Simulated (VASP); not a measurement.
# NaCl (a cell with a defect) in VASP: notebook

NaCl (a cell with a defect) is run at these levels: PBE0; tasks: single point.

Program: VASP 6.6.1. These are calculated values, not measurements. Logs are shortened: lines on timing, memory, paths and dates and some standing lists are left out, and cuts for length are marked.

### 1 The cell of the first run

The cell holds a defect, 32 atoms: a = 9.863 Å, b = 9.863 Å, c = 9.863 Å, α = 109.47°, β = 109.47°, γ = 109.47°.

### 2 Single point, PBE0, collinear spin

Input file POSCAR:

```
NaCl
1.0
   -5.6941835000      5.6941835000      5.6941835000
    5.6941835000     -5.6941835000      5.6941835000
    5.6941835000      5.6941835000     -5.6941835000
Na Cl
16 16
Direct
    0.0067402113     -0.0057964412     -0.0057964412
   -0.0024905239      0.2487548039      0.7487547600
    0.0067402113      0.5125366964      0.5125366964
   -0.0024905239      0.7487547600      0.2487548039
    0.2499999341     -0.0003887300      0.7503887081
    0.2500000220      0.2270091928      0.5229908731
    0.2500000220      0.5229908731      0.2270091928
    0.2499999341      0.7503887081     -0.0003887300
    0.5024904800      0.0012452180      0.5012452619
    0.4932598326      0.2374633694      0.2374633694
    0.5024904800      0.5012452619      0.0012452180
    0.4932598326      0.7557965071      0.7557965071
    0.7395432550     -0.0104719140      0.2500151251
    0.7395432550      0.2500151251     -0.0104719140
    0.7604567011      0.4999848530      0.7604718921
    0.7604567011      0.7604718921      0.4999848530
   -0.0063688675     -0.0034097953      0.4970409717
    0.0831513421      0.2915756930      0.2915756930
   -0.0063688675      0.4970409717     -0.0034097953
   -0.0092262569      0.7453868496      0.7453868496
    0.2499999341     -0.0064596619      0.2481937928
    0.2499999341      0.2481937928     -0.0064596619
    0.2499999341      0.5018060974      0.7564595521
    0.2499999341      0.7564595521      0.5018060974
    0.5092263008      0.0046131285      0.0046131285
    0.5063689114      0.2529590941      0.7534098611
    0.4168487018      0.4584243729      0.4584243729
    0.5063689114      0.7534098611      0.2529590941
    0.7500000659     -0.0035113902      0.7535114560
    0.7499999780      0.2535114121      0.4964885659
    0.7499999780      0.4964885659      0.2535114121
    0.7500000659      0.7535114560     -0.0035113902
```

Input file INCAR.step1:

```
SYSTEM = NaCl
  PREC = Accurate
  ENCUT = 520
  EDIFF = 1E-5
  ISMEAR = -1
  SIGMA = 0.01
  LREAL = Auto
  LASPH = .TRUE.
  NELM = 150
  ALGO = Normal
  ISIF = 2
  LWAVE = .TRUE.
  LCHARG = .FALSE.
  ISPIN = 2
  MAGMOM = 0 0 0 0 0 0 0 0 0 0 0 0 0 0 0 0 0.01 0.03 0.03 0.05 0.32 0.03 0.01 0.04 0.01 0.03 0.33 0.04 0.03 0.03 0.01 0.04
  LORBIT = 11
  NUPDOWN = 1.0
  NBANDS = 138
  GGA = PE
  NELECT = 223.0
  LUSENCCL = .FALSE.
```

Input file INCAR.step2:

```
SYSTEM = NaCl
  PREC = Accurate
  ENCUT = 520
  EDIFF = 1E-6
  ISMEAR = -1
  SIGMA = 0.01
  LREAL = Auto
  LASPH = .TRUE.
  NELM = 150
  ALGO = Normal
  ISIF = 2
  LWAVE = .FALSE.
  LCHARG = .FALSE.
  ISPIN = 2
  MAGMOM = 0 0 0 0 0 0 0 0 0 0 0 0 0 0 0 0 0.01 0.03 0.03 0.05 0.32 0.03 0.01 0.04 0.01 0.03 0.33 0.04 0.03 0.03 0.01 0.04
  LORBIT = 11
  NUPDOWN = 1.0
  GGA = PE
  LHFCALC = .TRUE.
  AEXX = 0.25
  PRECFOCK = Fast
  NBANDS = 138
  ISTART = 1
  NELECT = 223.0
  LUSENCCL = .FALSE.
```

Input file KPOINTS:

```
Automatic mesh
0
G
  1 1 1
  0 0 0
```

Potentials or basis: VASP PAW PBE potentials, release 64 (Na_pv, Cl).

Launch:

```
> cat potpaw_PBE.64/Na_pv/POTCAR potpaw_PBE.64/Cl/POTCAR > POTCAR
> cp INCAR.step1 INCAR
> mpirun -np 1 vasp_gam > vasp.out
> cp INCAR.step2 INCAR
> mpirun -np 1 vasp_gam > vasp.out
```

OUTCAR:

```text
SYSTEM = NaCl
   PREC = Accurate
   ENCUT = 520
   EDIFF = 1E-6
   ISMEAR = -1
   LREAL = Auto
   LASPH = .TRUE.
   NELM = 150
   ISIF = 2
   ISPIN = 2
   LORBIT = 11
   NUPDOWN = 1.0
   GGA = PE
   LHFCALC = .TRUE.
   AEXX = 0.25
   PRECFOCK = Fast
   ISTART = 1
   NELECT = 223.0

 ion  position               nearest neighbor table
   1  0.007  0.994  0.994-
   2  0.998  0.249  0.749-
   3  0.007  0.513  0.513-
   4  0.998  0.749  0.249-
   5  0.250  1.000  0.750-
   6  0.250  0.227  0.523-  26 2.64  17 2.64
   7  0.250  0.523  0.227-  28 2.64  19 2.64
   8  0.250  0.750  1.000-
   9  0.502  0.001  0.501-
  10  0.493  0.237  0.237-
  11  0.502  0.501  0.001-
  12  0.493  0.756  0.756-
  13  0.740  0.990  0.250-  28 2.69
  14  0.740  0.250  0.990-  26 2.69
  15  0.760  0.500  0.760-  19 2.69
  16  0.760  0.760  0.500-  17 2.69
  17  0.994  0.997  0.497-   6 2.64  16 2.69
  18  0.083  0.292  0.292-
  19  0.994  0.497  0.997-   7 2.64  15 2.69
  20  0.991  0.745  0.745-
  21  0.250  0.994  0.248-
  22  0.250  0.248  0.994-
  23  0.250  0.502  0.756-
  24  0.250  0.756  0.502-
  25  0.509  0.005  0.005-
  26  0.506  0.253  0.753-   6 2.64  14 2.69
  27  0.417  0.458  0.458-
  28  0.506  0.753  0.253-   7 2.64  13 2.69
  29  0.750  0.996  0.754-
  30  0.750  0.254  0.496-
  31  0.750  0.496  0.254-
  32  0.750  0.754  0.996-

  LATTYP: Found a body centered cubic cell.
 ALAT       =    11.3883670000

  Lattice vectors:

 A1 = (  -5.6941835000,   5.6941835000,   5.6941835000)
 A2 = (   5.6941835000,  -5.6941835000,   5.6941835000)
 A3 = (   5.6941835000,   5.6941835000,  -5.6941835000)

Analysis of symmetry for initial positions (statically):
=====================================================================
 Subroutine PRICEL returns:
 Original cell was already a primitive cell.

 Routine SETGRP: Setting up the symmetry group for a
 body centered cubic supercell.

 Subroutine GETGRP returns: Found  8 space group operations
 (whereof  2 operations were pure point group operations)
 out of a pool of 48 trial point group operations.

The static configuration has the point symmetry C_1h.
 The point group associated with its full space group is D_2h.

Analysis of symmetry for dynamics (positions and initial velocities):
=====================================================================
 Subroutine PRICEL returns:
 Original cell was already a primitive cell.

 Routine SETGRP: Setting up the symmetry group for a
 body centered cubic supercell.

 Subroutine GETGRP returns: Found  8 space group operations
 (whereof  2 operations were pure point group operations)
 out of a pool of 48 trial point group operations.

The dynamic configuration has the point symmetry C_1h.
 The point group associated with its full space group is D_2h.

Analysis of structural, dynamic, and magnetic symmetry:
=====================================================================
 Subroutine PRICEL returns:
 Original cell was already a primitive cell.

 Routine SETGRP: Setting up the symmetry group for a
 body centered cubic supercell.

 Subroutine GETGRP returns: Found  1 space group operations
 (whereof  1 operations were pure point group operations)
 out of a pool of 48 trial point group operations.

The overall configuration has the point symmetry C_1 .

 Subroutine INISYM returns: Found  1 space group operations
 (whereof  1 operations are pure point group operations),
 and found     1 'primitive' translations

----------------------------------------------------------------------------------------

                                     Primitive cell

  volume of cell :     738.5066

  direct lattice vectors                    reciprocal lattice vectors
[... 101 lines left out ...]

 Following reciprocal coordinates:
            Coordinates               Weight
  0.000000  0.000000  0.000000      1.000000
   k-points           NKPTS =      1   k-points in BZ     NKDIM =      1   number of bands    NBANDS=    138
   number of dos      NEDOS =    301   number of ions     NIONS =     32
[... 41 lines left out ...]
  ---------------------------------------------------
  free energy    TOTEN  =      -133.89760254 eV

  energy without entropy =     -133.89760254  energy(sigma->0) =     -133.89760254

 E-fermi :  -2.0105     XC(G=0):  -6.2811

 val. band max:       -2.2727561683   @ k =   0.0000   0.0000   0.0000
 cond. band min:       0.3351748152   @ k =   0.0000   0.0000   0.0000
 fundamental gap:      2.6079309835
 Fermi energy:        -2.0104713669

 spin component 1

 k-point     1 :       0.0000    0.0000    0.0000
  band No.  band energies     occupation
      1     -25.3367      1.00000
      2     -25.3350      1.00000
      3     -25.3332      1.00000
      4     -25.3320      1.00000
      5     -25.3059      1.00000
      6     -25.3031      1.00000
[... 115 lines left out ...]
    122       7.9193      0.00000
    123       7.9745      0.00000
 Fermi energy:        -2.0104713669

 spin component 2

 k-point     1 :       0.0000    0.0000    0.0000
  band No.  band energies     occupation
      1     -25.3361      1.00000
      2     -25.3345      1.00000
      3     -25.3325      1.00000
      4     -25.3314      1.00000
      5     -25.3058      1.00000
      6     -25.3030      1.00000
[... 115 lines left out ...]
    122       7.9356      0.00000
    123       7.9756      0.00000
 [bands above 123 left out]

------------------------ aborting loop because EDIFF is reached ----------------------------------------

  FORCE on cell =-STRESS in cart. coord.  units (eV):
  Direction    XX          YY          ZZ          XY          YZ          ZX
  --------------------------------------------------------------------------------------
  -------------------------------------------------------------------------------------
  Total       -7.7075924     -6.4184433     -6.4184286     -0.0001671     -1.8463022     -0.0001281
  in kB      -16.7214892    -13.9247024    -13.9246706     -0.0003625     -4.0055208     -0.0002779
  external PRESSURE =     -14.8569541 kB  Pullay stress =       0.0000000 kB

 VOLUME and BASIS-vectors are now :
 -----------------------------------------------------------------------------
  energy-cutoff  :      520.00
  volume of cell :      738.51
      direct lattice vectors                 reciprocal lattice vectors
    -5.694183500  5.694183500  5.694183500     0.000000000  0.087808902  0.087808902
     5.694183500 -5.694183500  5.694183500     0.087808902  0.000000000  0.087808902
     5.694183500  5.694183500 -5.694183500     0.087808902  0.087808902  0.000000000

 POSITION                                       TOTAL-FORCE (eV/Angst)
 -----------------------------------------------------------------------------------
     11.28398      0.03838      0.03838         0.019232      0.008990      0.008992
      0.00000      8.52709      2.83291        -0.000005     -0.003033     -0.003034
      5.79858      0.03838      0.03838        -0.019237      0.008986      0.008987
      0.00000      2.83291      8.52709        -0.000006     -0.003044     -0.003038
      8.54128      0.00443      2.84266        -0.000001      0.018256     -0.018263
      2.84709      3.10892     -0.26183        -0.000003      0.009560     -0.009557
[... 24 lines left out ...]
      0.00000      2.88708      5.65419        -0.000003      0.000365     -0.000366
      5.69418      5.65419      2.88708         0.000003     -0.000372      0.000367
 -----------------------------------------------------------------------------------
    total drift:                               -0.000005      0.000029     -0.000049

  FREE ENERGIE OF THE ION-ELECTRON SYSTEM (eV)
  ---------------------------------------------------
  free  energy   TOTEN  =      -133.8976025446 eV

  energy  without entropy=     -133.8976025446  energy(sigma->0) =     -133.89760254

 total charge

# of ion       s       p       d       tot
------------------------------------------
    1        0.036   5.981   0.000   6.017
    2        0.035   5.981   0.000   6.016
    3        0.036   5.981   0.000   6.017
    4        0.035   5.981   0.000   6.016
    5        0.035   5.981   0.000   6.016
    6        0.044   5.990   0.000   6.034
[... 24 lines left out ...]
   31        1.580   3.587   0.000   5.167
   32        1.580   3.587   0.000   5.167
--------------------------------------------------
tot         25.910 152.947   0.000 178.857

 magnetization (x)

# of ion       s       p       d       tot
------------------------------------------
    1       -0.000  -0.000   0.000  -0.000
    2       -0.000   0.000   0.000   0.000
    3       -0.000  -0.000   0.000  -0.000
    4       -0.000   0.000   0.000   0.000
    5       -0.000  -0.000   0.000  -0.000
    6       -0.000  -0.000   0.000  -0.001
[... 24 lines left out ...]
   31        0.000   0.004   0.000   0.004
   32        0.000   0.004   0.000   0.004
--------------------------------------------------
tot          0.025   0.758   0.000   0.783
```

Run time: 3 min. Hardware: 1 × NVIDIA H100 80GB with 1 thread of AMD EPYC 7R13 (Zen 3), shared host; peak memory 1.8 GiB.

What came out:

| Quantity | Value |
| --- | --- |
| Free energy | -133.8976 eV |
| Largest force | 0.026 eV/Å |
| Net moment | 1.00 μB per cell |
| Site moments | Na -0.00, +0.00 (each value once); Cl -0.00, +0.38, +0.00 (each value once) μB |
| Valence electrons inside the program's atomic spheres | Na 6.02, 6.03 (each value once); Cl 5.18, 5.05, 5.17 (each value once) |

Forces on the atoms (eV/Å):
```
Na   0.019  0.009  0.009
Na   0.000 -0.003 -0.003
Na  -0.019  0.009  0.009
Na   0.000 -0.003 -0.003
Na   0.000  0.018 -0.018
Na   0.000  0.010 -0.010
Na   0.000 -0.010  0.010
Na   0.000 -0.018  0.018
Na   0.000  0.003  0.003
Na   0.019 -0.009 -0.009
Na   0.000  0.003  0.003
Na  -0.019 -0.009 -0.009
Na   0.000  0.006  0.019
Na   0.000  0.019  0.006
Na   0.000 -0.019 -0.006
Na   0.000 -0.006 -0.019
Cl   0.000 -0.016  0.005
Cl   0.000 -0.002 -0.002
Cl   0.000  0.005 -0.016
Cl   0.000  0.008  0.008
Cl   0.010  0.000  0.000
Cl   0.010  0.000  0.000
Cl  -0.010  0.000  0.000
Cl  -0.010  0.000  0.000
Cl   0.000 -0.008 -0.008
Cl   0.000 -0.005  0.016
Cl   0.000  0.002  0.002
Cl   0.000  0.016 -0.005
Cl   0.000  0.000  0.000
Cl   0.000  0.000  0.000
Cl   0.000  0.000  0.000
Cl   0.000  0.000  0.000
```

Caveat: the k points lie up to 0.78 Å⁻¹ apart; the cell carries a net charge on a neutralising background, which shifts energy and pressure; the cell is charged against a uniform background, so pressure and absolute levels hang on convention; the PAW data sets were made with another functional, which shifts forces and pressure a little; the total moment is fixed, so each spin has its own Fermi level and the state may be an excited one.

(Continued in part 2 of 2.)
